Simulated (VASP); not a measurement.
# ZnCo3 (Fm-3m) in VASP: notebook

ZnCo3 is run at these levels: PBEsol; tasks: single point.

Everything below comes from runs of VASP 6.6.1. Logs are shortened: lines on timing, memory, paths and dates and some standing lists are left out, and cuts for length are marked.

## 1. The cell of the first run

Symmetry: Fm-3m, No. 225, cubic system. Conventional cell: a = 5.689 Å, b = 5.689 Å, c = 5.689 Å, α = 90.00°, β = 90.00°, γ = 90.00°. Within 3.3 Å of Zn (site symmetry m-3m) lie 14 Co at 2.46 to 2.84 Å. Within 3.3 Å of Co (site symmetry -43m) lie 4 Zn at 2.46 Å and 10 Co at 2.46 to 2.84 Å. Within 3.3 Å of Co (site symmetry m-3m) lie 8 Co at 2.46 Å and 6 Zn at 2.84 Å.

## 2. Single point, PBEsol

The input, INCAR:

```
  ALGO = Normal
  EDIFF = 1E-6
  ENCUT = 520
  GGA = PS
  ISIF = 2
  ISMEAR = 0
  LASPH = T
  LCHARG = T
  LELF = T
  LREAL = F
  LVHAR = T
  LWAVE = F
  NBANDS = 28
  NELM = 100
  PREC = Accurate
  SIGMA = 0.1
```

The input, KPOINTS:

```
k-points
0
Gamma
  12 12 12
```

The input, POSCAR:

```
ZnCo3
1.0
    0.0000000000      2.8446290000      2.8446290000
    2.8446290000      0.0000000000      2.8446290000
    2.8446290000      2.8446290000      0.0000000000
Zn Co
1 3
Direct
    0.0000000000      0.0000000000      0.0000000000
    0.2500000000      0.2500000000      0.2500000000
    0.7500000000      0.7500000000      0.7500000000
    0.5000000000      0.5000000000      0.5000000000
```

Potentials or basis: VASP PAW PBE potentials, release 64 (Zn, Co).

Launch:

```
$ cat potpaw_PBE.64/Zn/POTCAR potpaw_PBE.64/Co/POTCAR > POTCAR
$ mpirun -np 1 vasp_std > vasp.out
```

OUTCAR:

```text
EDIFF = 1E-6
   ENCUT = 520
   GGA = PS
   ISIF = 2
   ISMEAR = 0
   LASPH = T
   LREAL = F
   NELM = 100
   PREC = Accurate

 ion  position               nearest neighbor table
   1  0.000  0.000  0.000-   3 2.46   3 2.46   3 2.46   2 2.46   3 2.46   2 2.46   2 2.46   2 2.46
                             4 2.84   4 2.84   4 2.84   4 2.84   4 2.84   4 2.84
   2  0.250  0.250  0.250-   1 2.46   1 2.46   1 2.46   1 2.46   4 2.46   4 2.46   4 2.46   4 2.46
                             3 2.84   3 2.84   3 2.84   3 2.84   3 2.84   3 2.84
   3  0.750  0.750  0.750-   4 2.46   4 2.46   4 2.46   1 2.46   4 2.46   1 2.46   1 2.46   1 2.46
                             2 2.84   2 2.84   2 2.84   2 2.84   2 2.84   2 2.84
   4  0.500  0.500  0.500-   2 2.46   2 2.46   2 2.46   2 2.46   3 2.46   3 2.46   3 2.46   3 2.46
                             1 2.84   1 2.84   1 2.84   1 2.84   1 2.84   1 2.84

  LATTYP: Found a face centered cubic cell.
 ALAT       =     5.6892580000

  Lattice vectors:

 A1 = (   0.0000000000,   2.8446290000,   2.8446290000)
 A2 = (   2.8446290000,   0.0000000000,   2.8446290000)
 A3 = (   2.8446290000,   2.8446290000,   0.0000000000)

Analysis of symmetry for initial positions (statically):
=====================================================================
 Subroutine PRICEL returns:
 Original cell was already a primitive cell.

 Routine SETGRP: Setting up the symmetry group for a
 face centered cubic supercell.

 Subroutine GETGRP returns: Found 48 space group operations
 (whereof 48 operations were pure point group operations)
 out of a pool of 48 trial point group operations.

The static configuration has the point symmetry O_h .

Analysis of symmetry for dynamics (positions and initial velocities):
=====================================================================
 Subroutine PRICEL returns:
 Original cell was already a primitive cell.

 Routine SETGRP: Setting up the symmetry group for a
 face centered cubic supercell.

 Subroutine GETGRP returns: Found 48 space group operations
 (whereof 48 operations were pure point group operations)
 out of a pool of 48 trial point group operations.

The dynamic configuration has the point symmetry O_h .

 Subroutine INISYM returns: Found 48 space group operations
 (whereof 48 operations are pure point group operations),
 and found     1 'primitive' translations

----------------------------------------------------------------------------------------

                                     Primitive cell

  volume of cell :      46.0370

  direct lattice vectors                    reciprocal lattice vectors
     0.000000000  2.844629000  2.844629000    -0.175769846  0.175769846  0.175769846
     2.844629000  0.000000000  2.844629000     0.175769846 -0.175769846  0.175769846
     2.844629000  2.844629000  0.000000000     0.175769846  0.175769846 -0.175769846

  length of vectors
     4.022912912  4.022912912  4.022912912     0.304442303  0.304442303  0.304442303

  position of ions in fractional coordinates (direct lattice)
     0.000000000  0.000000000  0.000000000
     0.250000000  0.250000000  0.250000000
     0.750000000  0.750000000  0.750000000
     0.500000000  0.500000000  0.500000000

  ion indices of the primitive-cell ions
   primitive index   ion index
                 1           1
                 2           2
                 3           3
                 4           4

----------------------------------------------------------------------------------------

 KPOINTS: k-points

Automatic generation of k-mesh.
 Grid dimensions read from file:
 generate k-points for:   12   12   12

 Generating k-lattice:

  Cartesian coordinates                     Fractional coordinates (reciprocal lattice)
    -0.014647487  0.014647487  0.014647487     0.083333333  0.000000000  0.000000000
     0.014647487 -0.014647487  0.014647487     0.000000000  0.083333333  0.000000000
     0.014647487  0.014647487 -0.014647487     0.000000000  0.000000000  0.083333333

  Length of vectors
     0.025370192  0.025370192  0.025370192

  Shift w.r.t. Gamma in fractional coordinates (k-lattice)
     0.000000000  0.000000000  0.000000000

 Subroutine IBZKPT returns following result:
 ===========================================

 Found     72 irreducible k-points:

 Following reciprocal coordinates:
            Coordinates               Weight
  0.000000  0.000000  0.000000      1.000000
  0.083333  0.000000  0.000000      8.000000
  0.166667  0.000000  0.000000      8.000000
  0.250000  0.000000  0.000000      8.000000
  0.333333  0.000000  0.000000      8.000000
  0.416667  0.000000  0.000000      8.000000
[... 16 lines left out ...]
  0.500000  0.166667  0.000000     24.000000
 -0.416667  0.166667  0.000000     24.000000
 [... further k-points ...]
   k-points           NKPTS =     72   k-points in BZ     NKDIM =     72   number of bands    NBANDS=     28
   number of dos      NEDOS =    301   number of ions     NIONS =      4
   total plane-waves  NPLWV =  27000
   dimension x,y,z NGX =    30 NGY =   30 NGZ =   30
   dimension x,y,z NGXF=    60 NGYF=   60 NGZF=   60
   ions per type =               1   3
   NGX,Y,Z   is equivalent  to a cutoff of  12.40, 12.40, 12.40 a.u.
   NGXF,Y,Z  is equivalent  to a cutoff of  24.79, 24.79, 24.79 a.u.
 SYSTEM =  unknown system
   PREC   = accura    normal or accurate (medium, high low for compatibility)
   ISTART =      0    job   : 0-new  1-cont  2-samecut
   ICHARG =      2    charge: 1-file 2-atom 10-const
   ISPIN  =      1    spin polarized calculation?
   LNONCOLLINEAR =      F non collinear calculations
   LSORBIT =      F    spin-orbit coupling
   LASPH  =      T    aspherical Exc in radial PAW
   ENCUT  =  520.0 eV  38.22 Ry    6.18 a.u.   7.48  7.48  7.48*2*pi/ulx,y,z
   NELM   =    100;   NELMIN=  2; NELMDL= -5     # of ELM steps
   EDIFF  = 0.1E-05   stopping-criterion for ELM
   LREAL  =      F    real-space projection
   EDIFFG = 0.1E-04   stopping-criterion for IOM
   NSW    =      0    number of steps for IOM
   IBRION =     -1    ionic relax: 0-MD 1-quasi-New 2-CG
   NFREE  =      0    steps in history (QN), initial steepest desc. (CG)
   ISIF   =      2    stress and relaxation
   ISYM   =      2    0-nonsym 1-usesym 2-fastsym
   POTIM  = 0.5000    time-step for ionic-motion
   TEBEG  =    0.0;   TEEND  =   0.0 temperature during run
   PSTRESS=    0.0 pullay stress
   NELECT =      39.0000    total number of electrons
   NUPDOWN=      -1.0000    fix difference up-down
   EMIN   =  10.00;   EMAX   =-10.00  energy-range for DOS
   EFERMI =   0.00;   METHOD = LEGACY
   ISMEAR =     0;   SIGMA  =   0.10  broadening in eV -4-tet -1-fermi 0-gaus
   EFERMI_NEDOS =   21; number of points for ismear=-14 and -15
   IALGO  =     38    algorithm
   IMIX   =      4    mixing-type and parameters
     AMIX     =   0.40;   BMIX     =  1.00
     AMIX_MAG =   1.60;   BMIX_MAG =  1.00
  volume/ion in A,a.u.               =      11.51        77.67
  Fermi-wavevector in a.u.,A,eV,Ry     =   1.549033  2.927248 32.647233  2.399504
  Thomas-Fermi vector in A             =   2.653898
   LORBIT       =      0    0 simple, 1 ext, 2 COOP (PROOUT), +10 PAW based schemes
   GGA     = PS    functional components
   LHFCALC =     F    Hartree Fock is set to
   AEXX    =    0.0000 exact exchange contribution
   IVDW    =     0    specifies the selected vdW correction
   LEPSILON=     F    determine dielectric tensor
   LRPA    =     F    only Hartree local field effects (RPA)
 non-spin polarized calculation
 Gauss-broadening in eV      SIGMA  =   0.10
  energy-cutoff  :      520.00
  volume of cell :       46.04
 maximum number of plane-waves:      1258
 NGX is ok and might be reduce to    30
   NGX = 15   NGY = 15   NGZ = 15

 number of electron      39.0000033 magnetization

 Free energy of the ion-electron system (eV)
  ---------------------------------------------------
  ext. energy  EPLUGINS =         0.00000000
  ---------------------------------------------------
  free energy    TOTEN  =       -23.69347982 eV

  energy without entropy =      -23.61698565  energy(sigma->0) =      -23.65523273

 E-fermi :   7.7654     XC(G=0): -13.2352

 val. band max:        7.7645700763   @ k =   0.3333   0.0833   0.0000
 cond. band min:       7.7663917286   @ k =   0.3333   0.2500   0.0000
 fundamental gap:      0.0018216523
 Fermi energy:         7.7654053069

 k-point     1 :       0.0000    0.0000    0.0000
  band No.  band energies     occupation
      1      -1.5270      2.00000
      2       0.8925      2.00000
      3       0.8925      2.00000
      4       0.8968      2.00000
      5       0.8968      2.00000
      6       0.8968      2.00000
[... 20 lines left out ...]
     27      15.0808      0.00000
     28      15.2304      0.00000

 k-point     2 :       0.0833    0.0000    0.0000
  band No.  band energies     occupation
      1      -1.4239      2.00000
      2       0.8930      2.00000
      3       0.8969      2.00000
      4       0.8969      2.00000
      5       0.9042      2.00000
      6       0.9042      2.00000
[... 20 lines left out ...]
     27      15.6496      0.00000
     28      16.2835      0.00000

 k-point     3 :       0.1667    0.0000    0.0000
  band No.  band energies     occupation
      1      -1.1195      2.00000
      2       0.8860      2.00000
      3       0.9019      2.00000
      4       0.9019      2.00000
      5       0.9318      2.00000
      6       0.9318      2.00000
[... 20 lines left out ...]
     27      15.6542      0.00000
     28      16.6173      0.00000

 k-point     4 :       0.2500    0.0000    0.0000
  band No.  band energies     occupation
      1      -0.6307      2.00000
      2       0.8888      2.00000
      3       0.9083      2.00000
      4       0.9083      2.00000
      5       0.9704      2.00000
      6       0.9704      2.00000
[... 578 lines left out ...]
     27      17.0165      0.00000
     28      17.1471      0.00000

 k-point    23 :       0.5000    0.1667    0.0000
  band No.  band energies     occupation
      1       0.6941      2.00000
      2       0.8811      2.00000
      3       0.9196      2.00000
      4       0.9487      2.00000
      5       1.0589      2.00000
      6       1.6573      2.00000
[... 20 lines left out ...]
     27      16.8976      0.00000
     28      18.6484      0.00000

 k-point    24 :      -0.4167    0.1667    0.0000
  band No.  band energies     occupation
      1       0.7057      2.00000
      2       0.8898      2.00000
      3       0.9377      2.00000
      4       0.9461      2.00000
      5       1.0503      2.00000
      6       1.8672      2.00000
[... 20 lines left out ...]
     27      16.7903      0.00000
     28      18.8237      0.00000

 [... further k-points ...]

------------------------ aborting loop because EDIFF is reached ----------------------------------------

  FORCE on cell =-STRESS in cart. coord.  units (eV):
  Direction    XX          YY          ZZ          XY          YZ          ZX
  --------------------------------------------------------------------------------------
  -------------------------------------------------------------------------------------
  Total       -4.0617398     -4.0617398     -4.0617398      0.0000000      0.0000000      0.0000000
  in kB     -141.3564997   -141.3564997   -141.3564997      0.0000000      0.0000000      0.0000000
  external PRESSURE =    -141.3564997 kB  Pullay stress =       0.0000000 kB

 VOLUME and BASIS-vectors are now :
 -----------------------------------------------------------------------------
  energy-cutoff  :      520.00
  volume of cell :       46.04
      direct lattice vectors                 reciprocal lattice vectors
     0.000000000  2.844629000  2.844629000    -0.175769846  0.175769846  0.175769846
     2.844629000  0.000000000  2.844629000     0.175769846 -0.175769846  0.175769846
     2.844629000  2.844629000  0.000000000     0.175769846  0.175769846 -0.175769846

 POSITION                                       TOTAL-FORCE (eV/Angst)
 -----------------------------------------------------------------------------------
      0.00000      0.00000      0.00000        -0.000000     -0.000000     -0.000000
      1.42231      1.42231      1.42231         0.000000      0.000000      0.000000
      4.26694      4.26694      4.26694        -0.000000      0.000000     -0.000000
      2.84463      2.84463      2.84463        -0.000000     -0.000000     -0.000000
 -----------------------------------------------------------------------------------
    total drift:                                0.000000     -0.000000     -0.000000

  FREE ENERGIE OF THE ION-ELECTRON SYSTEM (eV)
  ---------------------------------------------------
  free  energy   TOTEN  =       -23.6934798166 eV

  energy  without entropy=      -23.6169856516  energy(sigma->0) =      -23.65523273
```

It took 2.8 min on 1 thread of Oxide Virtual Turin-like, shared host; peak memory 0.19 GiB.

Results:

* Free energy: -23.6935 eV
* Pressure: -14.1 GPa
* Band gap on the k mesh: zero (an odd number of electrons rules out a gap without spin polarisation)

Caveat: the cell stands under tension; the PAW data sets were made with another functional, which shifts forces and pressure a little; the run has no spin polarisation. Spin polarisation is off, so any magnetic state and its effect on volume and gap are missing.

## 3. Single point, PBEsol

This run uses another cell than the first one, of 11.97 Å³/atom.

The input, INCAR:

```
ALGO = Normal ; EDIFF = 1E-6
ENCUT = 520 ; GGA = PS
ISIF = 2 ; ISMEAR = 0
LASPH = T ; LCHARG = F
LREAL = F ; LWAVE = F
NBANDS = 28 ; NELM = 60
PREC = Accurate ; SIGMA = 0.1
```

KPOINTS is that of step 2.

The input, POSCAR:

```
ZnCo3
1.0
    0.0000000000      2.8820626217      2.8820626217
    2.8820626217      0.0000000000      2.8820626217
    2.8820626217      2.8820626217      0.0000000000
Zn Co
1 3
Direct
    0.0000000000      0.0000000000      0.0000000000
    0.2500000000      0.2500000000      0.2500000000
    0.7500000000      0.7500000000      0.7500000000
    0.5000000000      0.5000000000      0.5000000000
```

Potentials or basis: VASP PAW PBE potentials, release 64 (Zn, Co).

Launch:

```
$ cat potpaw_PBE.64/Zn/POTCAR potpaw_PBE.64/Co/POTCAR > POTCAR
$ mpirun -np 1 vasp_std > vasp.out
```

Wall time 2.4 min (1 thread of Oxide Virtual Turin-like, shared host); peak memory 0.19 GiB.

It converged, with:

```yaml
Free_energy: -23.4984 eV
Pressure: -19.6 GPa
Band_gap_on_the_k_mesh: zero (an odd number of electrons rules out a gap without spin polarisation)
```

Levels at points of the mesh, in eV from the Fermi level:
```csv
k point,band 15,band 16,band 17,band 18,band 19,band 20,band 21,band 22,band 23,band 24
"(0.00, 0.00, 0.00)",-0.09,-0.09,-0.05,-0.05,-0.05,0.03,0.03,6.98,6.98,6.98
"(0.50, 0.00, 0.00)",-0.90,-0.90,-0.72,-0.17,-0.17,0.00,0.00,0.36,5.69,5.69
"(0.50, 0.50, 0.00)",-0.89,-0.45,-0.29,-0.27,-0.27,-0.01,0.05,0.28,0.28,0.60
```

Caveat: the cell stands under tension; the PAW data sets were made with another functional, which shifts forces and pressure a little; the run has no spin polarisation.
